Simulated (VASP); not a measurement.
# Si (I4/mmm) in VASP: further runs

Runs on Si. Level: PBE. Tasks: single point.

All numbers are computed with VASP 6.6.1; they aren't measurements. Logs are shortened: lines on timing, memory, paths and dates and some standing lists are left out, and cuts for length are marked.

**1. The cell of the first run**

It takes space group I4/mmm (No. 139, tetragonal). Conventional cell: a = 3.189 Å, b = 3.189 Å, c = 2.641 Å, α = 90.00°, β = 90.00°, γ = 90.00°. Si (site symmetry 4/mmm) has 14 Si at 2.61 to 3.19 Å within 3.4 Å.

**2. Single point, PBE**

Contents of INCAR:

```
SYSTEM = Si
PREC     = Accurate       ! precision mode
ENCUT    = 520            ! plane-wave cutoff, eV
EDIFF    = 1E-6           ! SCF threshold, eV
ISMEAR   = -1             ! smearing method
SIGMA    = 0.1            ! smearing width, eV
LREAL    = .FALSE.        ! projectors in reciprocal space
LASPH    = .TRUE.         ! aspherical terms in the spheres
NELM     = 80             ! most SCF steps
ALGO     = Normal         ! electronic algorithm
ISIF     = 2              ! what is computed and relaxed
LWAVE    = .FALSE.        ! write WAVECAR
LCHARG   = .FALSE.        ! write CHGCAR
GGA      = PE             ! functional
NBANDS   = 8              ! bands
```

Contents of KPOINTS:

```
Automatic mesh
0
G
  17 17 17
  0 0 0
```

Contents of POSCAR:

```
Si
1.0
   -1.5943718000      1.5943718000      1.3203300000
    1.5943718000     -1.5943718000      1.3203300000
    1.5943718000      1.5943718000     -1.3203300000
Si
1
Direct
    0.0000000000      0.0000000000      0.0000000000
```

Potentials or basis: VASP PAW PBE potentials, release 64 (Si).

Launch:

```sh
$ cat potpaw_PBE.64/Si/POTCAR > POTCAR
$ mpirun -np 1 vasp_std > vasp.out
```

OUTCAR:

```text
SYSTEM = Si
   PREC = Accurate
   ENCUT = 520
   EDIFF = 1E-6
   ISMEAR = -1
   LREAL = .FALSE.
   LASPH = .TRUE.
   NELM = 80
   ISIF = 2
   GGA = PE

 ion  position               nearest neighbor table
   1  0.000  0.000  0.000-

  LATTYP: Found a body centered tetragonal cell.
 ALAT       =     3.1887436000
 C/A-ratio  =     0.8281192630

  Lattice vectors:

 A1 = (  -1.5943718000,   1.5943718000,   1.3203300000)
 A2 = (   1.5943718000,  -1.5943718000,   1.3203300000)
 A3 = (   1.5943718000,   1.5943718000,  -1.3203300000)

Analysis of symmetry for initial positions (statically):
=====================================================================
 Subroutine PRICEL returns:
 Original cell was already a primitive cell.

 Routine SETGRP: Setting up the symmetry group for a
 body centered tetragonal supercell.

 Subroutine GETGRP returns: Found 16 space group operations
 (whereof 16 operations were pure point group operations)
 out of a pool of 16 trial point group operations.

The static configuration has the point symmetry D_4h.

Analysis of symmetry for dynamics (positions and initial velocities):
=====================================================================
 Subroutine PRICEL returns:
 Original cell was already a primitive cell.

 Routine SETGRP: Setting up the symmetry group for a
 body centered tetragonal supercell.

 Subroutine GETGRP returns: Found 16 space group operations
 (whereof 16 operations were pure point group operations)
 out of a pool of 16 trial point group operations.

The dynamic configuration has the point symmetry D_4h.

 Subroutine INISYM returns: Found 16 space group operations
 (whereof 16 operations are pure point group operations),
 and found     1 'primitive' translations

----------------------------------------------------------------------------------------

                                     Primitive cell

  volume of cell :      13.4252

  direct lattice vectors                    reciprocal lattice vectors
    -1.594371800  1.594371800  1.320330000     0.000000000  0.313603138  0.378693205
     1.594371800 -1.594371800  1.320330000     0.313603138  0.000000000  0.378693205
     1.594371800  1.594371800 -1.320330000     0.313603138  0.313603138  0.000000000

  length of vectors
     2.612912969  2.612912969  2.612912969     0.491686356  0.491686356  0.443501811

  position of ions in fractional coordinates (direct lattice)
     0.000000000  0.000000000  0.000000000

[... 75 lines left out ...]
   EDIFF  = 0.1E-05   stopping-criterion for ELM
   LREAL  =      F    real-space projection
   EDIFFG = 0.1E-04   stopping-criterion for IOM
   NSW    =      0    number of steps for IOM
   IBRION =     -1    ionic relax: 0-MD 1-quasi-New 2-CG
   NFREE  =      0    steps in history (QN), initial steepest desc. (CG)
   ISIF   =      2    stress and relaxation
   ISYM   =      2    0-nonsym 1-usesym 2-fastsym
   POTIM  = 0.5000    time-step for ionic-motion
   TEBEG  =    0.0;   TEEND  =   0.0 temperature during run
   PSTRESS=    0.0 pullay stress
   NELECT =       4.0000    total number of electrons
   NUPDOWN=      -1.0000    fix difference up-down
   EMIN   =  10.00;   EMAX   =-10.00  energy-range for DOS
   EFERMI =   0.00;   METHOD = LEGACY
   ISMEAR =    -1;   SIGMA  =   0.10  broadening in eV -4-tet -1-fermi 0-gaus
   EFERMI_NEDOS =   21; number of points for ismear=-14 and -15
   IALGO  =     38    algorithm
   IMIX   =      4    mixing-type and parameters
     AMIX     =   0.40;   BMIX     =  1.00
     AMIX_MAG =   1.60;   BMIX_MAG =  1.00
  volume/ion in A,a.u.               =      13.43        90.60
  Fermi-wavevector in a.u.,A,eV,Ry     =   1.093421  2.066267 16.266724  1.195571
  Thomas-Fermi vector in A             =   2.229706
   LORBIT       =      0    0 simple, 1 ext, 2 COOP (PROOUT), +10 PAW based schemes
   GGA     = PE    functional components
   LHFCALC =     F    Hartree Fock is set to
   AEXX    =    0.0000 exact exchange contribution
   IVDW    =     0    specifies the selected vdW correction
   LEPSILON=     F    determine dielectric tensor
   LRPA    =     F    only Hartree local field effects (RPA)
 non-spin polarized calculation
  energy-cutoff  :      520.00
  volume of cell :       13.43
 maximum number of plane-waves:       373
   NGX =  9   NGY =  9   NGZ =  9

 number of electron       4.0000000 magnetization

 Free energy of the ion-electron system (eV)
  ---------------------------------------------------
  ext. energy  EPLUGINS =         0.00000000
  ---------------------------------------------------
  free energy    TOTEN  =        -4.91962782 eV

  energy without entropy =       -4.90572120  energy(sigma->0) =       -4.91267451

 E-fermi :  11.0820     XC(G=0): -11.4919

 val. band max:       11.0659410183   @ k =  -0.2353  -0.2941   0.1765
 cond. band min:      11.0895064645   @ k =  -0.4118  -0.4118   0.4118
 fundamental gap:      0.0235654461
 Fermi energy:        11.0819837599

 k-point     1 :       0.0000    0.0000    0.0000
  band No.  band energies     occupation
      1      -3.9897      2.00000
      2      21.0832      0.00000
      3      22.0079      0.00000
      4      22.0079      0.00000
      5      24.6801      0.00000
      6      25.4506      0.00000
      7      26.3152      0.00000
      8      26.3152      0.00000
[... 243 lines left out ...]
 k-point    24 :      -0.1176    0.0588   -0.0000
  band No.  band energies     occupation
      1      -3.6708      2.00000
      2      18.1406      0.00000
      3      21.4462      0.00000
      4      22.6832      0.00000
      5      23.9291      0.00000
      6      25.3983      0.00000
      7      26.2865      0.00000
      8      27.5767      0.00000

 [... further k-points ...]

------------------------ aborting loop because EDIFF is reached ----------------------------------------

  FORCE on cell =-STRESS in cart. coord.  units (eV):
  Direction    XX          YY          ZZ          XY          YZ          ZX
  --------------------------------------------------------------------------------------
  -------------------------------------------------------------------------------------
  Total        0.7280481      0.7280481      0.6123918      0.0000000      0.0000000      0.0000000
  in kB       86.8858303     86.8858303     73.0833231      0.0000000      0.0000000      0.0000000
  external PRESSURE =      82.2849946 kB  Pullay stress =       0.0000000 kB

 VOLUME and BASIS-vectors are now :
 -----------------------------------------------------------------------------
  energy-cutoff  :      520.00
  volume of cell :       13.43
      direct lattice vectors                 reciprocal lattice vectors
    -1.594371800  1.594371800  1.320330000     0.000000000  0.313603138  0.378693205
     1.594371800 -1.594371800  1.320330000     0.313603138  0.000000000  0.378693205
     1.594371800  1.594371800 -1.320330000     0.313603138  0.313603138  0.000000000

 POSITION                                       TOTAL-FORCE (eV/Angst)
 -----------------------------------------------------------------------------------
      0.00000      0.00000      0.00000        -0.000000      0.000000      0.000000
 -----------------------------------------------------------------------------------
    total drift:                                0.000000      0.000000     -0.000000

  FREE ENERGIE OF THE ION-ELECTRON SYSTEM (eV)
  ---------------------------------------------------
  free  energy   TOTEN  =        -4.9196278241 eV

  energy  without entropy=       -4.9057211982  energy(sigma->0) =       -4.91267451
```

stdout:

```text
POSCAR found type information on POSCAR Si
 POSCAR found :  1 types and       1 ions
 scaLAPACK will be used
 LDA part: xc-table for (Slater+PW92), standard interpolation
 POSCAR, INCAR and KPOINTS ok, starting setup
 FFT: planning ... GRIDC
 FFT: planning ... GRID_SOFT
 FFT: planning ... GRID
 WAVECAR not read
 entering main loop
```

Wall time 16 s (1 thread of Intel Xeon Platinum 8375C at 2.90GHz (Ice Lake), shared host); peak memory 0.15 GiB.

What came out:

- Free energy: -4.9196 eV
- Pressure: 8.2 GPa
- Band gap on the k mesh: zero (bands 2 and 3 overlap by 13.94 eV)

Caveat: the cell stands under pressure.

**3. Single point, PBE**

This run uses another cell than the first one, of 13.70 Å³/atom.

Edit INCAR of step 2 so:

```diff
@@ -3,3 +3,3 @@
 ENCUT    = 520            ! plane-wave cutoff, eV
-EDIFF    = 1E-6           ! SCF threshold, eV
+EDIFF    = 1E-7           ! SCF threshold, eV
 ISMEAR   = -1             ! smearing method
@@ -12,4 +12,6 @@
 LWAVE    = .FALSE.        ! write WAVECAR
-LCHARG   = .FALSE.        ! write CHGCAR
+LCHARG   = .TRUE.         ! write CHGCAR
 GGA      = PE             ! functional
+LELF     = .TRUE.         ! ELF
+LVHAR    = .TRUE.       
 NBANDS   = 8              ! bands
```

Contents of KPOINTS:

```
regular mesh
0
G
  17 17 17
  0 0 0
```

Contents of POSCAR:

```
Si
1.0
   -1.6106409000      1.6106409000      1.3203300000
    1.6106409000     -1.6106409000      1.3203300000
    1.6106409000      1.6106409000     -1.3203300000
Si
1
Direct
    0.0000000000      0.0000000000      0.0000000000
```

Potentials or basis: VASP PAW PBE potentials, release 64 (Si).

Launch:

```sh
$ cat potpaw_PBE.64/Si/POTCAR > POTCAR
$ mpirun -np 1 vasp_std > vasp.out
```

OUTCAR:

```text
SYSTEM = Si
   PREC = Accurate
   ENCUT = 520
   EDIFF = 1E-7
   ISMEAR = -1
   LREAL = .FALSE.
   LASPH = .TRUE.
   NELM = 80
   ISIF = 2
   GGA = PE

 ion  position               nearest neighbor table
   1  0.000  0.000  0.000-

  LATTYP: Found a body centered tetragonal cell.
 ALAT       =     3.2212818000
 C/A-ratio  =     0.8197544220

  Lattice vectors:

 A1 = (  -1.6106409000,   1.6106409000,   1.3203300000)
 A2 = (   1.6106409000,  -1.6106409000,   1.3203300000)
 A3 = (   1.6106409000,   1.6106409000,  -1.3203300000)

Analysis of symmetry for initial positions (statically):
=====================================================================
 Subroutine PRICEL returns:
 Original cell was already a primitive cell.

 Routine SETGRP: Setting up the symmetry group for a
 body centered tetragonal supercell.

 Subroutine GETGRP returns: Found 16 space group operations
 (whereof 16 operations were pure point group operations)
 out of a pool of 16 trial point group operations.

The static configuration has the point symmetry D_4h.

Analysis of symmetry for dynamics (positions and initial velocities):
=====================================================================
 Subroutine PRICEL returns:
 Original cell was already a primitive cell.

 Routine SETGRP: Setting up the symmetry group for a
 body centered tetragonal supercell.

 Subroutine GETGRP returns: Found 16 space group operations
 (whereof 16 operations were pure point group operations)
 out of a pool of 16 trial point group operations.

The dynamic configuration has the point symmetry D_4h.

 Subroutine INISYM returns: Found 16 space group operations
 (whereof 16 operations are pure point group operations),
 and found     1 'primitive' translations

----------------------------------------------------------------------------------------

                                     Primitive cell

[... 108 lines left out ...]
     AMIX_MAG =   1.60;   BMIX_MAG =  1.00
  volume/ion in A,a.u.               =      13.70        92.46
  Fermi-wavevector in a.u.,A,eV,Ry     =   1.086046  2.052329 16.048014  1.179496
  Thomas-Fermi vector in A             =   2.222174
   LORBIT       =      0    0 simple, 1 ext, 2 COOP (PROOUT), +10 PAW based schemes
   GGA     = PE    functional components
   LHFCALC =     F    Hartree Fock is set to
   AEXX    =    0.0000 exact exchange contribution
   IVDW    =     0    specifies the selected vdW correction
   LEPSILON=     F    determine dielectric tensor
   LRPA    =     F    only Hartree local field effects (RPA)
 non-spin polarized calculation
  energy-cutoff  :      520.00
  volume of cell :       13.70
 maximum number of plane-waves:       383
   NGX =  9   NGY =  9   NGZ =  9

 number of electron       4.0000000 magnetization

 Free energy of the ion-electron system (eV)
  ---------------------------------------------------
  ext. energy  EPLUGINS =         0.00000000
  ---------------------------------------------------
  free energy    TOTEN  =        -4.93223818 eV

  energy without entropy =       -4.91772786  energy(sigma->0) =       -4.92498302

 E-fermi :  10.7968     XC(G=0): -11.4073

 val. band max:       10.7964812985   @ k =  -0.4118   0.1176  -0.0000
 cond. band min:      10.7997030146   @ k =  -0.2941   0.4706   0.2353
 fundamental gap:      0.0032217161
 Fermi energy:        10.7968265887

 k-point     1 :       0.0000    0.0000    0.0000
  band No.  band energies     occupation
      1      -4.0794      2.00000
      2      20.6123      0.00000
      3      21.3694      0.00000
      4      21.3694      0.00000
      5      24.1274      0.00000
      6      24.9779      0.00000
      7      26.0712      0.00000
      8      26.0712      0.00000
[... 243 lines left out ...]
 k-point    24 :      -0.1176    0.0588   -0.0000
  band No.  band energies     occupation
      1      -3.7657      2.00000
      2      17.6441      0.00000
      3      20.8463      0.00000
      4      22.3125      0.00000
      5      23.4064      0.00000
      6      25.0943      0.00000
      7      25.7980      0.00000
      8      27.1797      0.00000

 [... further k-points ...]

------------------------ aborting loop because EDIFF is reached ----------------------------------------

  FORCE on cell =-STRESS in cart. coord.  units (eV):
  Direction    XX          YY          ZZ          XY          YZ          ZX
  --------------------------------------------------------------------------------------
  -------------------------------------------------------------------------------------
  Total        0.5174522      0.5174522      0.4433446      0.0000000      0.0000000      0.0000000
  in kB       60.5119141     60.5119141     51.8456233      0.0000000      0.0000000      0.0000000
  external PRESSURE =      57.6231505 kB  Pullay stress =       0.0000000 kB

 VOLUME and BASIS-vectors are now :
 -----------------------------------------------------------------------------
  energy-cutoff  :      520.00
  volume of cell :       13.70
      direct lattice vectors                 reciprocal lattice vectors
    -1.610640900  1.610640900  1.320330000     0.000000000  0.310435430  0.378693205
     1.610640900 -1.610640900  1.320330000     0.310435430  0.000000000  0.378693205
     1.610640900  1.610640900 -1.320330000     0.310435430  0.310435430  0.000000000

 POSITION                                       TOTAL-FORCE (eV/Angst)
 -----------------------------------------------------------------------------------
      0.00000      0.00000      0.00000         0.000000     -0.000000      0.000000
 -----------------------------------------------------------------------------------
    total drift:                                0.000000      0.000000     -0.000000

  FREE ENERGIE OF THE ION-ELECTRON SYSTEM (eV)
  ---------------------------------------------------
  free  energy   TOTEN  =        -4.9322381800 eV

  energy  without entropy=       -4.9177278579  energy(sigma->0) =       -4.92498302
```

OSZICAR:

```text
N       E                     dE             d eps       ncg     rms          rms(c)
DAV:   1    -0.235757959066E+01   -0.23576E+01   -0.18115E+03  7024   0.381E+02
DAV:   2    -0.493509208259E+01   -0.25775E+01   -0.24683E+01  9568   0.306E+01
DAV:   3    -0.495112248869E+01   -0.16030E-01   -0.16016E-01  7368   0.248E+00
DAV:   4    -0.495113577444E+01   -0.13286E-04   -0.13287E-04 10520   0.792E-02
DAV:   5    -0.495113577737E+01   -0.29314E-08   -0.29350E-08  7448   0.638E-04    0.301E+00
DAV:   6    -0.493923639348E+01    0.11899E-01   -0.34289E-03  7520   0.262E-01    0.168E+00
DAV:   7    -0.493226202959E+01    0.69744E-02   -0.71293E-03  7488   0.378E-01    0.147E-01
DAV:   8    -0.493223837686E+01    0.23653E-04   -0.30194E-05 10032   0.439E-02    0.971E-03
DAV:   9    -0.493223874134E+01   -0.36448E-06   -0.43980E-07  7720   0.367E-03    0.127E-03
DAV:  10    -0.493223824469E+01    0.49665E-06   -0.78390E-09  7856   0.570E-04    0.420E-04
DAV:  11    -0.493223818005E+01    0.64644E-07   -0.38385E-10  4064   0.141E-04
   1 F= -.49322382E+01 E0= -.49249830E+01  d E =-.145103E-01
```

Run time: 18 s. Hardware: 1 thread of Intel Xeon Platinum 8375C at 2.90GHz (Ice Lake), shared host; peak memory 0.15 GiB.

What came out:

```
Free energy            : -4.9322 eV
Pressure               : 5.8 GPa
Band gap on the k mesh : zero (bands 2 and 3 overlap by 13.65 eV)
```

Caveat: the cell stands under pressure.

(Part 1 of 2 ends here.)
